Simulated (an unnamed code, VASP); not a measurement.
# Cross-check of HfSeS between VASP and the unnamed code, part 2 of 2

Aim: how closely do two programs agree when they are given the same cell, functional and k mesh? The cell is taken from a series of runs on this material, whose earlier steps may have relaxed, scaled, displaced or heated it; both programs get it as it stands.

VASP 6.6.1 and the unnamed code.

So far: Starting point; VASP: zone-centre phonons, PBEsol with D4.

## 3. The unnamed code: zone-centre phonons, PBEsol with D4

Level of this step: the unnamed code beside VASP: Kohn-Sham DFT, plane waves, PBEsol with D4 (unnamed code).

The unnamed code runs on its default PAW (the set named soft_2) files.

The same cell, functional and mesh now go to the unnamed code, which takes its cutoff from its data sets.

Input file input.yaml:

```yaml
crystal:
  lattice:
    - [3.6245334491, -2.826e-07, 0.0]
    - [-1.8122664798, 3.1389381851, 0.0]
    - [0.0, 0.0, 5.8735382693]
  atoms:
    - { symbol: Hf, position: [0.0, 0.0, 0.9872428838] }
    - { symbol: Se, position: [0.3333333333, 0.6666666667, 0.2646622925] }
    - { symbol: S, position: [0.6666666667, 0.3333333333, 0.7480948238] }
kpoints:
  mp_grid: { grid: [12, 12, 6] }
hamiltonian:
  xc: pbesol
  dispersion: d4
scf:
  occupations: { method: fixed }
output:
  eigenvalues: true
phonons:
  method: dfpt
  dielectric: true
  rigid_motions: translations
```

Command:

```sh
$ dft run input.yaml --threads 2 --pin off --max-ram 5120MiB --backend cpu --events-out ev --progress --plain --runs-dir out
```

Numbers of over 12 decimals in the logs are rounded to 6 here.

The log of the run:

```text
Engine: dft, x86_64-unknown-linux-gnu
Pseudopotentials: kind: paw
Pseudopotential: Hf, paw, valence charge 26, recommended cutoff 420 eV (normal), Hf.paw
Pseudopotential: Se, paw, valence charge 16, recommended cutoff 420 eV (normal), Se.paw
Pseudopotential: S, paw, valence charge 6, recommended cutoff 420 eV (normal), S.paw
Functional definition: PBEsol
  exchange = pbesol_x
  correlation = pbesol_c
Crystal: 3 atoms, lattice volume = 66.824 Å³
Basis set: ecut = 420 eV, 1303 PW (Γ), exchange–correlation on 50×50×80 points (8 copies of the dense FFT grid, shifted against one another)
Bands: 29, of which v1, the nominal top of the filled ones, is band 24 counted from 1 (23 counted from 0)
Symmetry: 6 space group operations
k-points: 242 of 864 (irreducible under 2 space group operations, time reversal used)
Non-local potential: Hf, projectors of the file, l = 0: 3, l = 1: 2, l = 2: 2, l = 3: 3
Non-local potential: Se, projectors of the file, l = 0: 2, l = 1: 2, l = 2: 3, l = 3: 1
Non-local potential: S, projectors of the file, l = 0: 2, l = 1: 2, l = 2: 2
PAW form: soft (Blöchl's): semilocal exchange-correlation on the pseudo side does not see the compensation charge
PAW frozen core: Hf, regenerated for the run's functional, and the local potential with it (the file was generated under x = pbe(κ = 0.804, μ = 0.219515), c = pbe(β = 0.066725))
PAW frozen core: Se, regenerated for the run's functional, and the local potential with it (the file was generated under x = pbe(κ = 0.804, μ = 0.219515), c = pbe(β = 0.066725))
PAW frozen core: S, regenerated for the run's functional, and the local potential with it (the file was generated under x = pbe(κ = 0.804, μ = 0.219515), c = pbe(β = 0.066725))
PAW one-centre angular grid: Hf, 590 points (default); XC on 64 Gauss nodes
PAW one-centre angular grid: Se, 590 points (default); XC on 64 Gauss nodes
PAW one-centre angular grid: S, 110 points (default); XC on 64 Gauss nodes
Initial density: superposition of atomic densities (neutral atoms: chi_scale 0, normalization atom), corrected by the library's trained network
Initial wavefunctions: pseudopotential atomic-orbital guess
Functional: x = pbesol(κ = 0.804, μ = 0.123457), c = pbesol(β = 0.046)
SCF iter   1: F=—  HF=-21912.009819 eV  |F-HF|=—  |Δ(HF+E_count)|=         —  Δρ=4.55e-3  dr2=2.64e-2  ethr=1.77e-3  ⟨swp⟩=4.8  Hψ=23150  notcnv=0  defer=640
preconditioner: auto → Resta (q_TF=auto, 2.582 Å⁻¹)  ε∞=5.2  [insulator: Δε(μ)=0.315 eV  Ē_g=12.076 eV  n_scr=22 (ndim 8)  ℏωp=24.9 eV  f_vac=0.058  ε∞_Penn≈5.2]
SCF iter   2: F=—  HF=-21912.004492 eV  |F-HF|=—  |Δ(HF+E_count)|=   5.33e-3  Δρ=1.62e-3  dr2=2.30e-3  ethr=5.49e-5  ⟨swp⟩=2.0  Hψ=10664  notcnv=0  defer=726
SCF iter   3: F=—  HF=-21912.004326 eV  |F-HF|=—  |Δ(HF+E_count)|=   1.66e-4  Δρ=6.69e-4  dr2=3.16e-4  ethr=4.79e-6  ⟨swp⟩=2.3  Hψ=10680  notcnv=0  defer=726
SCF iter   4: F=—  HF=-21912.004391 eV  |F-HF|=—  |Δ(HF+E_count)|=   6.55e-5  Δρ=2.62e-4  dr2=7.40e-5  ethr=6.58e-7  ⟨swp⟩=2.0  Hψ=12521  notcnv=0  defer=507
SCF iter   5: F=—  HF=-21912.004373 eV  |F-HF|=—  |Δ(HF+E_count)|=   1.76e-5  Δρ=9.03e-5  dr2=5.93e-6  ethr=1.54e-7  ⟨swp⟩=2.0  Hψ=12584  notcnv=0  defer=242
SCF iter   6: F=—  HF=-21912.004375 eV  |F-HF|=—  |Δ(HF+E_count)|=   2.00e-6  Δρ=4.12e-5  dr2=1.32e-6  ethr=1.24e-8  ⟨swp⟩=2.0  Hψ=12330  notcnv=0  defer=242
SCF iter   7: F=—  HF=-21912.004379 eV  |F-HF|=—  |Δ(HF+E_count)|=   3.22e-6  Δρ=1.14e-5  dr2=1.20e-7  ethr=2.74e-9  ⟨swp⟩=2.0  Hψ=12333  notcnv=0  defer=242
SCF iter   8: F=—  HF=-21912.004379 eV  |F-HF|=—  |Δ(HF+E_count)|=   1.54e-7  Δρ=3.21e-6  dr2=1.00e-8  ethr=2.51e-10  ⟨swp⟩=2.1  Hψ=12205  notcnv=0  defer=242
SCF iter   9: F=—  HF=-21912.004379 eV  |F-HF|=—  |Δ(HF+E_count)|=   1.25e-8  Δρ=8.64e-7  dr2=7.60e-10  ethr=2.08e-11  ⟨swp⟩=2.0  Hψ=12584  notcnv=0  defer=242
SCF iter  10: F=-21912.004379 eV  HF=-21912.004379 eV  |F-HF|=3.64e-12  |Δ(HF+E_count)|=  6.11e-10  Δρ=2.40e-7  dr2=5.40e-11  ethr=1.00e-12  ⟨swp⟩=11.6  Hψ=41680  notcnv=0
SCF 1 converged in 10 iterations: F = -21912.004379 eV  dr2 = 5.40e-11
  greatest PAW one-centre occupation: 1.000 electrons in one spin orbital (limit 2), on the Se atom at site 1 (counted from 0), in its partial waves of l = 2
NSCF: frozen V_eff on 38 k-points
DFPT response loops at Γ: preconditioner auto → Resta (q_TF=auto, 2.582 Å⁻¹)  ε∞=13.0 (no band partly filled); β = 1.00, the filter's whole step (`scf.mixing.beta` (0.50) is not read by the response loops at its default; to damp them type it under 1.00, their step now; it binds the ground state too); Broyden in place of MSR1
── the response to a field inside a basis, on 14×14×8 k-points: an SCF that follows is theirs, and a resumed run solves both again ──
Bands: 25, of which v1, the nominal top of the filled ones, is band 24 counted from 1 (23 counted from 0)
k-points: 420 of 1568 (irreducible under 2 space group operations, time reversal used)
Initial density: handed on by an earlier stage of this run
Initial wavefunctions: pseudopotential atomic-orbital guess (no wavefunctions were taken with the density)
Eigensolver: Dense (420 Hₖ)
SCF iter   1: F=—  HF=-21911.996562 eV  |F-HF|=—  |Δ(HF+E_count)|=         —  Δρ=1.62e-4  dr2=4.09e-6  ethr=1.00e-1
preconditioner: auto → Resta (q_TF=auto, 2.582 Å⁻¹)  ε∞=7.4  [insulator: Δε(μ)=0.416 eV  Ē_g=9.865 eV  n_scr=22 (ndim 8)  ℏωp=24.9 eV  f_vac=0.050  ε∞_Penn≈7.4]
SCF iter   2: F=—  HF=-21911.996561 eV  |F-HF|=—  |Δ(HF+E_count)|=   1.44e-6  Δρ=9.57e-5  dr2=2.30e-6  ethr=8.52e-9
SCF iter   3: F=—  HF=-21911.996561 eV  |F-HF|=—  |Δ(HF+E_count)|=   3.46e-7  Δρ=5.06e-5  dr2=3.95e-7  ethr=4.79e-9
SCF iter   4: F=-21911.996561 eV  HF=-21911.996561 eV  |F-HF|=1.75e-8  |Δ(HF+E_count)|=   2.81e-7  Δρ=1.60e-5  dr2=5.62e-8  ethr=8.24e-10
SCF 1 converged in 4 iterations: F = -21911.996561 eV  dr2 = 5.62e-8
DFPT response loops at Γ: preconditioner auto → Resta (q_TF=auto, 2.582 Å⁻¹)  ε∞=12.0 (no band partly filled); β = 1.00, the filter's whole step (`scf.mixing.beta` (0.50) is not read by the response loops at its default; to damp them type it under 1.00, their step now; it binds the ground state too); Broyden in place of MSR1
WARN: field response: inside a basis, on 14×14×8 points, no mesh in reach settles it: take ε∞, Z* and everything formed from them with what they may err, as stated (eps_inf_uncertainty, zstar_uncertainty_e), and compare with field_mesh: kpoints on a denser kpoints.mp_grid
WARN: field response: ε∞ stands inside a basis, on 14×14×8 points; the force constants stand on the 12×12×6 k-mesh, whose period is 13.38 times the interband length at k = (0.0000, 0.0000, 0.0000), direct gap 1.471 eV, under 14: take them and everything formed from them as unconverged, and compare with a denser kpoints.mp_grid
SCF converged after 10 iterations
Free energy (F): -21912.004379 eV
Harris-Foulkes:  -21912.004379 eV  (|F-HF|=3.64e-12)
Internal energy: -21912.004379 eV  (E = F + TS)
E sigma→0 (E₀):  -21912.004379 eV
Fermi energy:    11.015035 eV
--- Per-component energies (eV) ---
  E_band       = -508.116365
  E_kinetic    = 648.351912
  E_local      = -9960.507080  (includes V_loc(G=0)·N_el)
  E_nonlocal   = -1802.643369
  E_hartree    = 4711.861152
  E_xc         = -497.645068
  E_vxc        = -452.080256  (∫ρ·V_xc dr)
  E_paw        = -9258.165495  (= ΣΔE_a)
  E_vpaw       = 1635.040904  (= ΣTr[D̂ρ^β])
  E_aug_tail   = -0.000575  (compensation charges beyond the density's cutoff)
  E_ewald      = -5755.051835
  E_disp       = -0.525513  (pairwise vdW)
  E_core_change = 2.321491  (= ΣΔE_core)
  E_smearing   = -0.000000  (= −TS)
  E_closure    = -0.000000  (closes the sum)
  Σ components = -21912.004379   (vs F -21912.004379, Δ=0.00e0)
--- Band table (eV; the first three rows and the last of 242) ---
  k-point 0: bands = [... 20 lower, 7.9435, 10.8977, 11.0150, 11.0150, 12.4865, 12.4865, 12.8678, 15.6307, ... 1 higher]
  k-point 1: bands = [... 20 lower, 7.9575, 10.2903, 10.9584, 10.9584, 12.4727, 12.4727, 13.0550, 15.9385, ... 1 higher]
  k-point 2: bands = [... 20 lower, 7.9864, 9.1860, 10.8490, 10.8490, 12.4446, 12.4446, 13.2087, 16.2487, ... 1 higher]
  k-point 241: bands = [... 20 lower, 7.7259, 8.3425, 8.7877, 9.2082, 12.8998, 13.1681, 14.6335, 15.8646, ... 1 higher]
--- Phonons (Γ-DFPT): 6 representative perturbations + reference, on 242 of 864 k-points (Σ response iterations 20) ---
  k mesh reduced under 2 symmetry operations, with k and −k counted as one. Each operation leaves every solved perturbation unchanged. A smaller set is not considered because the run solves the response to a homogeneous field
  ASR residual: 7.218e-5 → 0.000e0 eV/Å²; symmetrization residual: 3.520e-5 eV/Å²
  pairwise dispersion correction: d4 (s6 = 1.0, s8 = 1.71885698, s9 = 1.0, a1 = 0.47901421, a2_bohr = 5.96771589), with the weights of each atom's references fixed at the reference crystal's, and the forces and stress that the weights' published response gives there kept as a pressure on the atom's counted neighbours (hamiltonian.dispersion)
  ASR residual per site (eV/Å²): 4.67e-5 7.22e-5 4.35e-5
  Γ frequencies (cm⁻¹): 0.00 0.00 0.00 110.93 110.93 222.93 226.71 226.71 304.10
  ε∞ (high-frequency dielectric tensor):
       14.496135    -0.000000     0.000000
       -0.000000    14.496135     0.000000
        0.000000     0.000000     7.334215
  ε⁰ (static dielectric tensor: ions relaxed, cell fixed):
       50.794899    -0.000000     0.000000
       -0.000000    50.794899     0.000000
        0.000000     0.000000     8.002970
  ε⁰ − ε∞ (ionic part):
       36.298764    -0.000000     0.000000
       -0.000000    36.298764     0.000000
        0.000000     0.000000     0.668755
  softest optical mode at Γ: 110.93 cm⁻¹; the repairs (sum rule, projections) moved no ω² at Γ by more than (1.75 cm⁻¹)²
  Born effective charges Z* (e; rows j = field, columns β = displacement):
    site 0:
         7.07409   -0.00000    0.00000
        -0.00000    7.07409    0.00000
         0.00000   -0.00000    1.94187
    site 1:
        -3.43274    0.00000   -0.00000
         0.00000   -3.43274   -0.00000
        -0.00000    0.00000   -0.79778
    site 2:
        -3.64135    0.00000   -0.00000
         0.00000   -3.64135   -0.00000
        -0.00000    0.00000   -1.14408
  Z* charge neutrality: 4.778e-3 e pre-enforcement
  solved inside a basis spanned on kpoints, on 14×14×8 k-points, which do not settle them: ε∞ is read to err by 1.1e-1, Z* by 8.9e-2 e (field_mesh: kpoints solves on kpoints); Z* is corrected for what the basis lacks
  optical modes at Γ without the LO–TO term, one row a degenerate level:
      ω (cm⁻¹)  modes    IR ((D/Å)²/amu)
        110.93      2            24.5517
        222.93      1             0.3745
        226.71      2            14.3535
        304.10      1             1.2408
  optical modes at Γ + LO–TO along q̂ = [1.0000, 0.0000, 0.0000]:
      ω (cm⁻¹)  modes    IR ((D/Å)²/amu)
        110.93      1            12.2758
        168.35      1             3.3691
[...]
optical modes at Γ + LO–TO along q̂ = [0.0000, 1.0000, 0.0000]:
      ω (cm⁻¹)  modes    IR ((D/Å)²/amu)
[...]
222.93      1             0.3745
        226.71      1             7.1768
        279.63      1            16.0835
        304.10      1             1.2408
  optical modes at Γ + LO–TO along q̂ = [0.0000, 0.0000, 1.0000]:
      ω (cm⁻¹)  modes    IR ((D/Å)²/amu)
        110.93      2            24.5517
        226.14      1             0.2918
        226.71      2            14.3535
        313.15      1             1.3235
```

Elapsed: 4.3 min, on 2 threads of Intel Xeon Platinum 8488C (Sapphire Rapids), shared host; peak memory 2.6 GiB.

Reading the cycles: dr2 is the Hartree energy of the density residual (eV), the measure of convergence; HF is the Harris–Foulkes estimate of the energy, which meets the free energy F at convergence.

## 4. Side by side

Known differences besides the potentials themselves: fixed occupations in the unnamed code, narrow Gaussian smearing in VASP; the data sets hold 48 valence electrons in the unnamed code (on its default PAW (the set named soft_2) files) and 22 in VASP; the cutoff is 420 eV in the unnamed code and 500 eV in VASP; the unnamed code makes its cores anew for this functional, VASP keeps those of its PBE data sets; the unnamed code takes the dispersion share of the force constants at frozen C6 weights, VASP differentiates the full forces; VASP uses finite displacements, the unnamed code perturbation theory. Total energies have different zeros and are not compared.

The two programs side by side:

| quantity | unnamed code | VASP | difference |
| --- | --- | --- | --- |
| optical mode 1 to 2 (cm⁻¹) | 110.9 | 110.6 | +0.30 % |
| optical mode 3 (cm⁻¹) | 222.9 | 223.2 | -0.12 % |
| optical mode 4 to 5 (cm⁻¹) | 226.7 | 226.4 | +0.12 % |
| optical mode 6 (cm⁻¹) | 304.1 | 305.0 | -0.29 % |

Modes are paired by rising frequency, not by their patterns, so a pair may set unlike modes beside each other; they are those without the splitting of longitudinal modes.

## 5. Outcome

* r.m.s. difference of the optical zone-centre modes, each program's sorted by frequency (zone-centre phonons, PBEsol with D4): 0.45 cm⁻¹

What this shows: The r.m.s. difference of the optical zone-centre modes, each program's sorted by frequency is 0.45 cm⁻¹ (zone-centre phonons, PBEsol with D4). The data sets hold unlike numbers of valence electrons (48 in the unnamed code and 22 in VASP), so part of the differences may come from the potentials. How closely two codes agree says nothing of how well the functional describes the real material.

[Lines on the potential files, build, host, timing and source positions are cut from VASP's logs without a mark.]

[Logs are printed without paths, hosts, clocks, repeated set-up lines and the standing remarks that a program may print on its own settings, such as how far it seeks lower states.]

[Hosts, paths, dates, database ids (printed as entryN), source tags and the programs' standing remarks are cut or masked in the printed files.]

[VASP runs that did not converge can be left out without a line of their own.]
